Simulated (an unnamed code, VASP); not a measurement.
**Al9Ga4P11O48 (Al_P2): VASP beside the unnamed code**

Wanted: the spread between two codes on one cell, functional and k mesh. Of the first pair: The structure shown is the start of the unnamed-code relaxation below; VASP solves that cell, so the two are compared at the walk's first step.

Main program and level: unnamed code; plane waves, with VASP 6.6.1 beside it; PBEsol.

## 1. The starting structure

The cell holds 72 atoms: 9 Al, 4 Ga, 11 P and 48 O. Cell: a = 9.916 Å, b = 9.916 Å, c = 11.035 Å, α = 90.6°, β = 90.6°, γ = 60.3°. It derives from Al2GaP3O12 (Al2GaP3O12 (C2)). Nearest the centre at fractional (0.734, 0.266, 0.000): Al7 at 0.05 Å, O58 at 1.49 Å, O54 at 1.51 Å, O55 at 1.51 Å, O51 at 1.57 Å, Al2 at 3.09 Å, Al5 at 3.11 Å, Al6 at 3.13 Å. The cell carries charge −1.

As a file:

```
Al Ga P O
1.0
     8.57541   -4.97795   -0.04272
     8.57541    4.97795   -0.04272
    -0.08387    0.00000   11.03430
Al Ga P O
9 4 11 48
Direct
  0.27411 0.49945 0.16838
  0.99614 0.23676 0.83403
  0.26737 0.00615 0.16726
  0.00039 0.73022 0.82814
  0.77452 0.49761 0.16737
  0.49366 0.23454 0.83296
  0.73850 0.26058 0.00159
  0.76677 0.00036 0.17154
  0.50072 0.72898 0.83672
  0.23331 0.27159 0.49925
  0.23445 0.77027 0.50241
  0.72837 0.26724 0.50144
  0.73775 0.76217 0.50226
  0.23914 0.26609 0.00033
  0.26422 0.00054 0.66835
  0.50023 0.23425 0.33005
  0.22994 0.77095 0.99900
  0.26503 0.50086 0.66448
  0.49577 0.73378 0.32844
  0.77273 0.00227 0.66917
  0.99294 0.23219 0.33099
  0.73608 0.76580 0.00425
  0.77116 0.49965 0.67115
  0.99387 0.73745 0.33336
  0.20497 0.45122 0.56056
  0.44458 0.34877 0.23091
  0.35385 0.21059 0.89964
  0.04811 0.28799 0.44452
  0.15056 0.05622 0.77075
  0.29897 0.14253 0.10009
  0.21253 0.41957 0.04715
  0.42252 0.36723 0.72059
  0.36981 0.19636 0.37588
  0.07379 0.29618 0.94789
  0.13115 0.07435 0.28337
  0.30576 0.12957 0.62613
  0.20985 0.95415 0.55467
  0.44166 0.85342 0.23604
  0.35934 0.70092 0.89712
  0.04503 0.79365 0.44678
  0.14845 0.55700 0.76453
  0.29413 0.64158 0.09980
  0.21175 0.91703 0.05304
  0.41969 0.86637 0.72001
  0.36598 0.69560 0.37246
  0.08205 0.79177 0.94664
  0.13588 0.58053 0.28338
  0.30269 0.63481 0.62522
  0.70916 0.45490 0.55851
  0.93786 0.35752 0.23530
  0.85402 0.20699 0.89310
  0.54485 0.29146 0.44112
  0.64292 0.05820 0.76562
  0.78962 0.14677 0.09975
  0.70946 0.41756 0.05349
  0.92518 0.36400 0.71868
  0.86678 0.20127 0.37652
  0.58417 0.28936 0.94964
  0.63249 0.07724 0.27945
  0.80264 0.13332 0.62411
  0.70217 0.95194 0.55618
  0.94208 0.85588 0.23518
  0.84992 0.70502 0.89633
  0.55129 0.78746 0.44111
  0.64581 0.56432 0.77059
  0.79323 0.65102 0.10336
  0.71153 0.91628 0.04855
  0.91633 0.87062 0.71894
  0.86932 0.69587 0.37562
  0.57900 0.78652 0.94802
  0.63721 0.57677 0.28226
  0.80424 0.62830 0.62505
```

## 2. The unnamed code: relaxation, PBEsol

The unnamed code runs on its default PAW (the set named soft_2) files.

The two programs are compared at the cell with which this relaxation starts, whose forces are those of its first step.

The input, input.yaml:

```yaml
crystal:
  lattice:
    - [4.28770641, -2.488974, -0.021359]
    - [4.28770641, 2.488974, -0.021359]
    - [-0.08386766, 0.0, 11.03430385]
  atoms:
    - { symbol: Al, position: [0.53742837, 1.00115911, 0.16742231] }
    - { symbol: Al, position: [-0.00115911, 0.46257163, 0.83257769] }
    - { symbol: Ga, position: [0.46687149, 0.53312851, 0.5] }
    - { symbol: P, position: [0.46866256, 0.53133744, 0.0] }
    - { symbol: P, position: [0.53622095, 0.00436425, 0.66739529] }
    - { symbol: P, position: [0.99563575, 0.46377905, 0.33260471] }
    - { symbol: O, position: [0.41491108, 0.90269527, 0.55667821] }
    - { symbol: O, position: [0.88023829, 0.7082051, 0.2316637] }
    - { symbol: O, position: [0.70861373, 0.41177823, 0.89753616] }
    - { symbol: O, position: [0.09730473, 0.58508892, 0.44332179] }
    - { symbol: O, position: [0.2917949, 0.11976171, 0.7683363] }
    - { symbol: O, position: [0.58822177, 0.29138627, 0.10246384] }
    - { symbol: O, position: [0.41696096, 0.8431612, 0.05038338] }
    - { symbol: O, position: [0.84192302, 0.73646143, 0.71622935] }
    - { symbol: O, position: [0.73524119, 0.39921406, 0.37217115] }
    - { symbol: O, position: [0.1568388, 0.58303904, 0.94961662] }
    - { symbol: O, position: [0.26353857, 0.15807698, 0.28377065] }
    - { symbol: O, position: [0.60078595, 0.26475881, 0.62782885] }
  supercell: [2, 2, 1]
  defects: [{ substitution: { at: 39, symbol: Al } }]
total_charge: -1
basis:
  ecutwfc: 420
  xc_grid: 2
hamiltonian:
  xc: pbesol
kpoints:
  mp_grid: { grid: [1, 1, 1], shift: [0.25, 0.25, 0.25] }
magnetization:
  spin_polarized: true
  initial_magnetization: 1
  spin_locking: { lock_magnetization: hard }
scf:
  occupations: { method: fixed }
  max_iter: 80
output:
  forces: true
  charged_corrections: { epsilon: [2.54, 2.5, 2.55], static_epsilon: [5.26, 4.93, 5.05] }
relax:
  f_tol: 0.02
  max_steps: 80
  random_displacement: { amplitude: 0.05, seed: 7639 }
checkpoint:
  write: "../qm1_M1.relax.run"
  compress: false
  write_wavefunctions: true
  write_every: 100000
```

Command:

```
dft run input.yaml --threads 4 --pin off --max-ram 7536MiB --backend cpu --events-out ev --progress --plain --runs-dir out
```

Numbers of over 12 decimals in the logs are rounded to 6 here.

The log of the run:

```text
Engine: dft, aarch64-unknown-linux-gnu
Pseudopotentials: kind: paw
Pseudopotential: Al, paw, valence charge 3, recommended cutoff 420 eV (normal), Al.paw
Pseudopotential: Ga, paw, valence charge 13, recommended cutoff 420 eV (normal), Ga.paw
Pseudopotential: P, paw, valence charge 5, recommended cutoff 420 eV (normal), P.paw
Pseudopotential: O, paw, valence charge 6, recommended cutoff 420 eV (normal), O.paw
Functional definition: PBEsol
  exchange = pbesol_x
  correlation = pbesol_c
Crystal: 72 atoms, lattice volume = 942.028 Å³
Basis set: ecut = 420 eV, 18429 PW (Γ), exchange–correlation on 144×144×150 points (8 copies of the dense FFT grid, shifted against one another)
Bands: 284, of which v1, the nominal top of the filled ones, is band 212 counted from 1 (211 counted from 0)
Symmetry: 1 space group operations
k-points: 1
Non-local potential: Al, projectors of the file, l = 0: 2, l = 1: 2, l = 2: 1
Non-local potential: Ga, projectors of the file, l = 0: 2, l = 1: 2, l = 2: 3, l = 3: 1
Non-local potential: P, projectors of the file, l = 0: 2, l = 1: 2, l = 2: 2
Non-local potential: O, projectors of the file, l = 0: 2, l = 1: 2, l = 2: 1
PAW form: soft (Blöchl's): semilocal exchange-correlation on the pseudo side does not see the compensation charge
PAW frozen core: Al, regenerated for the run's functional, and the local potential with it (the file was generated under x = pbe(κ = 0.804, μ = 0.219515), c = pbe(β = 0.066725))
PAW frozen core: Ga, regenerated for the run's functional, and the local potential with it (the file was generated under x = pbe(κ = 0.804, μ = 0.219515), c = pbe(β = 0.066725))
PAW frozen core: P, regenerated for the run's functional, and the local potential with it (the file was generated under x = pbe(κ = 0.804, μ = 0.219515), c = pbe(β = 0.066725))
PAW frozen core: O, regenerated for the run's functional, and the local potential with it (the file was generated under x = pbe(κ = 0.804, μ = 0.219515), c = pbe(β = 0.066725))
PAW one-centre angular grid: Al, 110 points (default); XC on 64 Gauss nodes
PAW one-centre angular grid: Ga, 590 points (default); XC on 64 Gauss nodes
PAW one-centre angular grid: P, 110 points (default); XC on 64 Gauss nodes
PAW one-centre angular grid: O, 110 points (default); XC on 64 Gauss nodes
Initial density: superposition of atomic densities (chi_scale 0.1, normalization cell, long waves 5 % of neutral atoms scaled as one to the charged cell's electrons (reshape's long-wave potential 1.05 eV rms, cloud 1.88 Å wide))
Starting moments: Σ|m| = 1 μB on 72 of 72 sites
Initial wavefunctions: pseudopotential atomic-orbital guess
Functional: x = pbesol(κ = 0.804, μ = 0.123457), c = pbesol(β = 0.046)
SCF iter   1: F=—  HF=-54834.726690 eV  |F-HF|=—  |Δ(HF+E_count)|=         —  Δρ=5.85e-2 (↑5.80e-2 ↓5.85e-2)  dr2=1.22e2  dr2_m=2.81e-1  M=1.000 μB ∫|m|=1.046 μB  β_m=0.30  ethr=3.10e-3  ⟨swp⟩=5.0  Hψ=2034  notcnv=0  defer=136
preconditioner: auto → Resta (q_TF=auto, 2.387 Å⁻¹)  ε∞=2.9  [insulator: Δε(μ)=0.105 eV  Ē_g=18.210 eV  n_scr=218 (ndim 8)  ℏωp=24.9 eV  f_vac=0.029  ε∞_Penn≈2.9]
spin=Collinear: Resta preconditioning applied to the charge; magnetization (m = ρ↑ − ρ↓) channel mixes plain (no charge-response kernel on spin).
SCF iter   2: F=—  HF=-54806.901578 eV  |F-HF|=—  |Δ(HF+E_count)|=    2.78e1  Δρ=3.26e-2 (↑2.99e-2 ↓3.26e-2)  dr2=2.98e1  dr2_m=4.62e-1  M=1.000 μB ∫|m|=1.092 μB  β_m=0.42  ethr=3.10e-3  ⟨swp⟩=3.0  Hψ=1021  notcnv=0  defer=140
SCF iter   3: F=—  HF=-54799.777042 eV  |F-HF|=—  |Δ(HF+E_count)|=    7.12e0  Δρ=2.32e-2 (↑1.42e-2 ↓2.32e-2)  dr2=8.83e0  dr2_m=6.08e-1  M=1.000 μB ∫|m|=1.103 μB  β_m=0.44  ethr=3.10e-3  ⟨swp⟩=3.0  Hψ=963  notcnv=0  defer=136
SCF iter   4: F=—  HF=-54798.706576 eV  |F-HF|=—  |Δ(HF+E_count)|=    1.07e0  Δρ=1.44e-2 (↑8.53e-3 ↓1.44e-2)  dr2=3.68e0  dr2_m=2.06e-1  M=1.000 μB ∫|m|=1.086 μB  β_m=0.42  ethr=2.09e-3  ⟨swp⟩=3.0  Hψ=779  notcnv=0  defer=140
SCF iter   5: F=—  HF=-54798.139150 eV  |F-HF|=—  |Δ(HF+E_count)|=   5.67e-1  Δρ=9.15e-3 (↑3.34e-3 ↓9.15e-3)  dr2=9.98e-1  dr2_m=1.58e-1  M=1.000 μB ∫|m|=1.087 μB  β_m=0.45  ethr=8.70e-4  ⟨swp⟩=3.0  Hψ=930  notcnv=0  defer=141
SCF iter   6: F=—  HF=-54798.255386 eV  |F-HF|=—  |Δ(HF+E_count)|=   1.16e-1  Δρ=1.25e-2 (↑2.20e-3 ↓1.25e-2)  dr2=1.59e0  dr2_m=2.87e-1  M=1.000 μB ∫|m|=1.094 μB  β_m=0.35  ethr=2.36e-4  ⟨swp⟩=2.5  Hψ=774  notcnv=0  defer=141
SCF iter   7: F=—  HF=-54798.187402 eV  |F-HF|=—  |Δ(HF+E_count)|=   6.80e-2  Δρ=8.56e-3 (↑1.20e-3 ↓8.56e-3)  dr2=7.55e-1  dr2_m=1.50e-1  M=1.000 μB ∫|m|=1.086 μB  β_m=0.47  ethr=2.36e-4  ⟨swp⟩=2.0  Hψ=596  notcnv=0  defer=141
[...]
--- Relaxed structure (9 steps of the walk, 9 accepted, 0 SCFs on fresh bases) ---
  F+E_penalty+E_count = -54804.86908724 eV   max|allowed force component| = 1.778e-2 eV/Å
  atoms:
    - { symbol: Al, position: [0.270885, 0.491421, 0.160391] }
    - { symbol: Al, position: [-0.00459592, 0.223472, 0.831630] }
    - { symbol: Ga, position: [0.235218, 0.262050, 0.499835] }
    - { symbol: P, position: [0.228000, 0.260470, -0.00368423] }
    - { symbol: P, position: [0.275469, -0.0036206, 0.669403] }
    - { symbol: P, position: [0.499728, 0.227863, 0.331769] }
    - { symbol: O, position: [0.201298, 0.451074, 0.553598] }
    - { symbol: O, position: [0.439282, 0.347772, 0.229578] }
    - { symbol: O, position: [0.340004, 0.199417, 0.888678] }
    - { symbol: O, position: [0.049677, 0.290449, 0.444054] }
    - { symbol: O, position: [0.151153, 0.056478, 0.767932] }
    - { symbol: O, position: [0.294388, 0.142579, 0.100641] }
    - { symbol: O, position: [0.202853, 0.417169, 0.045363] }
    - { symbol: O, position: [0.414964, 0.359179, 0.710995] }
    - { symbol: O, position: [0.371552, 0.193367, 0.373329] }
    - { symbol: O, position: [0.070156, 0.284160, 0.953192] }
    - { symbol: O, position: [0.128042, 0.081909, 0.282506] }
    - { symbol: O, position: [0.307633, 0.125248, 0.625744] }
    - { symbol: Al, position: [0.267677, 1.000329, 0.168687] }
    - { symbol: Al, position: [-0.000283039, 0.732621, 0.831752] }
    - { symbol: Ga, position: [0.239885, 0.760314, 0.500165] }
    - { symbol: P, position: [0.238986, 0.761108, 0.000219938] }
    - { symbol: P, position: [0.265807, 0.497949, 0.664551] }
    - { symbol: P, position: [0.502271, 0.734192, 0.335790] }
    - { symbol: O, position: [0.216293, 0.942719, 0.559047] }
    - { symbol: O, position: [0.439252, 0.857683, 0.235744] }
    - { symbol: O, position: [0.360128, 0.705057, 0.899141] }
    - { symbol: O, position: [0.057349, 0.784078, 0.441402] }
    - { symbol: O, position: [0.142419, 0.561142, 0.764663] }
    - { symbol: O, position: [0.294875, 0.640022, 0.101337] }
    - { symbol: O, position: [0.211973, 0.915841, 0.053623] }
    - { symbol: O, position: [0.427710, 0.864636, 0.721129] }
    - { symbol: O, position: [0.376031, 0.695448, 0.374282] }
    - { symbol: O, position: [0.084174, 0.788364, 0.946825] }
    - { symbol: O, position: [0.135371, 0.572518, 0.279476] }
    - { symbol: O, position: [0.304750, 0.624012, 0.625933] }
    - { symbol: Al, position: [0.769781, 0.510443, 0.165068] }
    - { symbol: Al, position: [0.489506, 0.230537, 0.835301] }
    - { symbol: Ga, position: [0.730740, 0.269416, 0.500186] }
    - { symbol: Al, position: [0.716192, 0.283891, 0.000171476] }
    - { symbol: P, position: [0.764307, 0.0052129, 0.668882] }
    - { symbol: P, position: [0.995022, 0.235607, 0.331580] }
[...]
- { symbol: Al, position: [0.776478, 1.004670, 0.168836] }
    - { symbol: Al, position: [0.508806, 0.728935, 0.840091] }
    - { symbol: Ga, position: [0.738008, 0.764864, 0.500804] }
    - { symbol: P, position: [0.739747, 0.771924, 0.00419418] }
    - { symbol: P, position: [0.772370, 0.500278, 0.668734] }
    - { symbol: P, position: [1.003617, 0.724782, 0.331163] }
[...]
- { symbol: O, position: [0.652319, 0.560497, 0.770823] }
    - { symbol: O, position: [0.801023, 0.659921, 0.111830] }
    - { symbol: O, position: [0.715798, 0.929860, 0.047335] }
    - { symbol: O, position: [0.918022, 0.872215, 0.717919] }
    - { symbol: O, position: [0.874838, 0.692540, 0.374931] }
    - { symbol: O, position: [0.583143, 0.796796, 0.955171] }
    - { symbol: O, position: [0.640953, 0.584980, 0.289290] }
    - { symbol: O, position: [0.806712, 0.628636, 0.627399] }
```

Elapsed: 8.6 min, on 4 threads of Arm Neoverse N1, shared host; peak memory 3 GiB.

Reading the cycles: dr2 is the Hartree energy of the density residual (eV), the measure of convergence; HF is the Harris–Foulkes estimate of the energy, which meets the free energy F at convergence.

(Continued in part 2 of 3.)

[Lines on the potential files, build, host, timing and source positions are cut from VASP's logs without a mark.]

[Logs are printed without paths, hosts, clocks, repeated set-up lines and the standing remarks that a program may print on its own settings, such as how far it seeks lower states.]

[Hosts, paths, dates, database ids (printed as entryN), source tags and the programs' standing remarks are cut or masked in the printed files.]

[VASP runs that did not converge can be left out without a line of their own.]
